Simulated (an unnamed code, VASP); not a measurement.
## Two plane-wave programs on ZnPt3

```xyz
4
Lattice="3.8704 0.0000 0.0000 0.0000 3.8704 0.0000 0.0000 0.0000 4.1936" Properties=species:S:1:pos:R:3 pbc="T T T"
Zn    0.0000    0.0000    0.0000
Pt    0.0000    1.9352    2.0968
Pt    1.9352    0.0000    2.0968
Pt    1.9352    1.9352    0.0000
```

Alike in both runs: task single point; functional PBEsol; k mesh 12 × 12 × 12; occupations gaussian, width 0.15 eV; no spin polarisation.

```csv
,VASP,unnamed code
version,VASP 6.6.1,unnamed code
potentials or method,"VASP PAW PBE potentials, release 64 (Zn, Pt), cutoff 520 eV","scalar-relativistic, plane waves, PAW"
valence electrons in the cell,42,66
```

VASP gave:

```
gap on the k mesh at the Fermi level (eV)                     : none
pressure (GPa)                                                : -14.7
traceless stress, the component that is largest in VASP (GPa) : -4.89
```

Task: Which values does the unnamed code return?

Result: gap on the k mesh at the Fermi level (eV): none; pressure (GPa): -14.7; traceless stress, the component that is largest in VASP (GPa): -4.90.

VASP's potentials were made for PBE, not for PBEsol. A gap of «none» marks a metal or a gap that the smearing closes. VASP's potentials hold 42 valence electrons a cell and the unnamed code's 66, so a difference there can come from the potentials and not from the codes.

Spin-orbit coupling is off throughout.

How long it took:

|  | VASP | unnamed code |
| --- | --- | --- |
| wall time | not given | 12 s |
| run on | 1 core | 2 threads |
| processor | virtual AMD Turin | Arm Neoverse V2 |
| launch command | `mpirun -np 1 vasp_std > vasp.out` | `dft run input.yaml --threads 2 --pin off --max-ram 4096MiB --backend cpu --events-out ev --progress --plain --runs-dir out` |

Each time is that of a single run on a shared host, so it is rough. A run may also have computed things that aren't shown. The unnamed code was a development build.
